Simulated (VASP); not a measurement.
# GW on RbCl: a test of the settings, part 2 of 2

How far does the GW correction to the gap of RbCl depend on the settings? The starting structure is a measured crystal structure from the Crystallography Open Database. Cell and atoms stay as given.

VASP 6.6.1.

Results so far: G0W0 (response cutoff 100 eV, 4×4×4 mesh) 7.45 eV; G0W0 (response cutoff 160 eV, 4×4×4 mesh) 7.61 eV; G0W0 (response cutoff 240 eV, 4×4×4 mesh) 7.70 eV.

## (5) GW0 with iterated eigenvalues (response cutoff 160 eV, 4×4×4 mesh)

Level of this step: evGW0 on LDA; plane waves and PAW (Rb_sv_GW, Cl_GW) (VASP).

It reads the orbitals and their derivatives (WAVECAR and WAVEDER) of a run with the empty bands, which follows a ground-state run; neither is shown.

Input file INCAR:

```
SYSTEM = RbCl
PREC = Accurate
ENCUT = 300
ISMEAR = 0
SIGMA = 0.01
LREAL = .FALSE.
GGA = CA
NBANDS = 328
ALGO = EVGW0
NELMGW = 4
ENCUTGW = 160
NOMEGA = 40
PRECFOCK = Fast
NBANDSGW = 16
LWAVE = .FALSE.
LCHARG = .FALSE.
```

Input file POSCAR:

```
RbCl
1.0
    0.0000000000      3.2895000000      3.2895000000
    3.2895000000      0.0000000000      3.2895000000
    3.2895000000      3.2895000000      0.0000000000
Rb Cl
1 1
Direct
    0.0000000000      0.0000000000      0.0000000000
    0.5000000000      0.5000000000      0.5000000000
```

Input file KPOINTS:

```
Automatic mesh
0
Gamma
4 4 4
0 0 0
```

PAW data sets: Rb_sv_GW and Cl_GW (LDA family, release 64).

Launch:

```sh
$ mpirun -np 4 vasp_std
```

The program printed:

```text
[banner, memory and clock lines left out]
running    4 mpi-ranks, on    1 nodes
[...]
[... a notice as in an earlier step ...]

 LDA part: xc-table for (Slater(with rela. corr.)+CA(PZ))
 , standard interpolation
 found WAVECAR, reading the header
 POSCAR, INCAR and KPOINTS ok, starting setup
[...]
reading WAVECAR
 the WAVECAR file was read successfully
 initial charge from wavefunction
 available memory per node:    245.55 GB, setting MAXMEM to    251444

 The Fermi energy was updated, please check that it is located mid-gap
 values below the HOMO (VB) or above the LUMO (CB) will cause erroneous energies
 E-fermi :   0.7179

 calculate exact exchange contribution
 the WAVEDER file was read successfully
energies w=
    0.000    0.000    1.002    0.000    1.998    0.000    2.982    0.000
    3.951    0.000    4.902    0.000    5.832    0.000    6.741    0.000
    7.631    0.000    8.502    0.000    9.358    0.000   10.202    0.000
[...]
total number of BLAS operations       1549.33 Gflops
NQ=   4    0.2500    0.2500    0.0000,
|.........|.........|.........|.........|.........|.........|.........|.........
 performed       2516000 updates of chi_q(r,r)
 total number of BLAS operations       2103.38 Gflops
NQ=   5    0.5000    0.2500    0.0000,
|.........|.........|.........|.........|.........|.........|.........|.........
 performed       3473000 updates of chi_q(r,r)
 total number of BLAS operations       2922.40 Gflops
NQ=   6   -0.2500    0.2500    0.0000,
|.........|.........|.........|.........|.........|.........|.........|.........
 performed       4325000 updates of chi_q(r,r)
 total number of BLAS operations       3651.64 Gflops
NQ=   7    0.5000    0.5000    0.0000,
|.........|.........|.........|.........|.........|.........|.........|.........
 performed       4883000 updates of chi_q(r,r)
 total number of BLAS operations       4174.32 Gflops
NQ=   8   -0.2500    0.5000    0.2500,
|.........|.........|.........|.........|.........|.........|.........|.........
 performed       5609000 updates of chi_q(r,r)
 total number of BLAS operations       4799.62 Gflops
 resolving degeneracies of screened two electron integrals

 calculate QP shifts <psi_nk| G(iteration)W_0 |psi_nk>: iteration 4
 entering main loop
```

It took 3.5 min on 4 MPI ranks of Intel Xeon 6975P-C (Granite Rapids), shared host; peak memory 1.3 GiB; 14 min of CPU time.

OUTCAR, selected parts (step 5):

```text
 QP shifts <psi_nk| G(iteration)W_0 |psi_nk>: iteration 2
 k-point   1 :       0.0000    0.0000    0.0000
  band No. old QP-enery  QP-energies   sigma(KS)   T+V_ion+V_H  V^pw_x(r,r')   Z            occupation Imag(sigma)
    ...
      5     -12.2338     -12.6546     -18.5438       5.7943     -20.8295       0.8158       2.0000       0.1426
      6      -3.4775      -3.8008     -16.4280      12.5388     -18.4096       0.7855       2.0000       0.1268
      7      -3.4775      -3.8008     -16.4280      12.5388     -18.4096       0.7855       2.0000       0.1268
      8      -3.4775      -3.8008     -16.4280      12.5388     -18.4096       0.7855       2.0000       0.1268
      9       4.1321       4.2536      -6.0003      10.2738      -3.0544       0.8594       0.0000      -0.0830
     10       7.6073       7.7575      -6.4515      14.2358      -3.2864       0.8486       0.0000      -0.0939
     11       7.6073       7.7575      -6.4515      14.2358      -3.2864       0.8486       0.0000      -0.0939
     12       7.6073       7.7575      -6.4515      14.2358      -3.2864       0.8486       0.0000      -0.0939
    ...

 QP shifts <psi_nk| G(iteration)W_0 |psi_nk>: iteration 3
 k-point   1 :       0.0000    0.0000    0.0000
  band No. old QP-enery  QP-energies   sigma(KS)   T+V_ion+V_H  V^pw_x(r,r')   Z            occupation Imag(sigma)
    ...
      5     -12.6546     -12.7245     -18.5344       5.7943     -20.8295       0.8167       2.0000       0.1432
      6      -3.8008      -3.8608     -16.4159      12.5388     -18.4096       0.7870       2.0000       0.1265
      7      -3.8008      -3.8608     -16.4159      12.5388     -18.4096       0.7870       2.0000       0.1265
      8      -3.8008      -3.8608     -16.4159      12.5388     -18.4096       0.7870       2.0000       0.1265
      9       4.2536       4.2652      -6.0067      10.2738      -3.0544       0.8603       0.0000      -0.0832
     10       7.7575       7.7728      -6.4603      14.2358      -3.2864       0.8497       0.0000      -0.0942
     11       7.7575       7.7728      -6.4603      14.2358      -3.2864       0.8497       0.0000      -0.0942
     12       7.7575       7.7728      -6.4603      14.2358      -3.2864       0.8497       0.0000      -0.0942
    ...

 QP shifts <psi_nk| G(iteration)W_0 |psi_nk>: iteration 4
 k-point   1 :       0.0000    0.0000    0.0000
  band No. old QP-enery  QP-energies   sigma(KS)   T+V_ion+V_H  V^pw_x(r,r')   Z            occupation Imag(sigma)
    ...
      5     -12.7245     -12.7367     -18.5338       5.7943     -20.8295       0.8161       2.0000       0.1432
      6      -3.8608      -3.8724     -16.4143      12.5388     -18.4096       0.7871       2.0000       0.1265
      7      -3.8608      -3.8724     -16.4143      12.5388     -18.4096       0.7871       2.0000       0.1265
      8      -3.8608      -3.8724     -16.4143      12.5388     -18.4096       0.7871       2.0000       0.1265
      9       4.2652       4.2659      -6.0077      10.2738      -3.0544       0.8604       0.0000      -0.0833
     10       7.7728       7.7741      -6.4614      14.2358      -3.2864       0.8497       0.0000      -0.0942
     11       7.7728       7.7741      -6.4614      14.2358      -3.2864       0.8497       0.0000      -0.0942
     12       7.7728       7.7741      -6.4614      14.2358      -3.2864       0.8497       0.0000      -0.0942
    ...

[... 3 parts as in an earlier step ...]

[... 1 further part left out ...]
[key lines of the parts left out:]
E-fermi :   0.7179
```

GW0 with iterated eigenvalues (response cutoff 160 eV, 4×4×4 mesh): the quasiparticle gap on this mesh is 8.138 eV, +3.574 eV from the LDA gap on the same points, with 328 bands.

## (6) The runs compared

| run | LDA gap on the mesh (eV) | GW gap (eV) | correction (eV) | bands |
| --- | --- | --- | --- | --- |
| G0W0 (response cutoff 100 eV, 4×4×4 mesh) | 4.564 | 7.446 | 2.882 | 164 |
| G0W0 (response cutoff 160 eV, 4×4×4 mesh) | 4.564 | 7.61 | 3.046 | 328 |
| G0W0 (response cutoff 240 eV, 4×4×4 mesh) | 4.564 | 7.698 | 3.134 | 604 |
| GW0 with iterated eigenvalues (response cutoff 160 eV, 4×4×4 mesh) | 4.564 | 8.138 | 3.574 | 328 |

## (7) Results

```json
{
  "gap, G0W0 (response cutoff 100 eV, 4×4×4 mesh)": "7.446 eV",
  "gap, G0W0 (response cutoff 160 eV, 4×4×4 mesh)": "7.610 eV",
  "gap, G0W0 (response cutoff 240 eV, 4×4×4 mesh)": "7.698 eV",
  "gap, GW0 with iterated eigenvalues (response cutoff 160 eV, 4×4×4 mesh)": "8.138 eV"
}
```

The correction to the LDA gap of RbCl is +2.882 eV at a response cutoff of 100 eV, +3.046 eV at a response cutoff of 160 eV, +3.134 eV at a response cutoff of 240 eV. The number of bands rises with the cutoff. Iterating the eigenvalues in G raises the gap by +0.529 eV. From a response cutoff of 160 to 240 eV the correction still moves by +0.088 eV, so cutoff and bands aren't shown to be converged. The LDA gap along the bands, from another run on this structure, is 4.559 eV. On the 4×4×4 mesh it is 4.564 eV, so this mesh comes close to the edges. Further runs on this material are not shown.

[Lines on the potential files, build, host, timing and source positions are cut from VASP's logs without a mark.]

[Logs are printed without paths, hosts, clocks, repeated set-up lines and the standing remarks that a program may print on its own settings, such as how far it seeks lower states.]

[Hosts, paths, dates, database ids (printed as entryN), source tags and the programs' standing remarks are cut or masked in the printed files.]
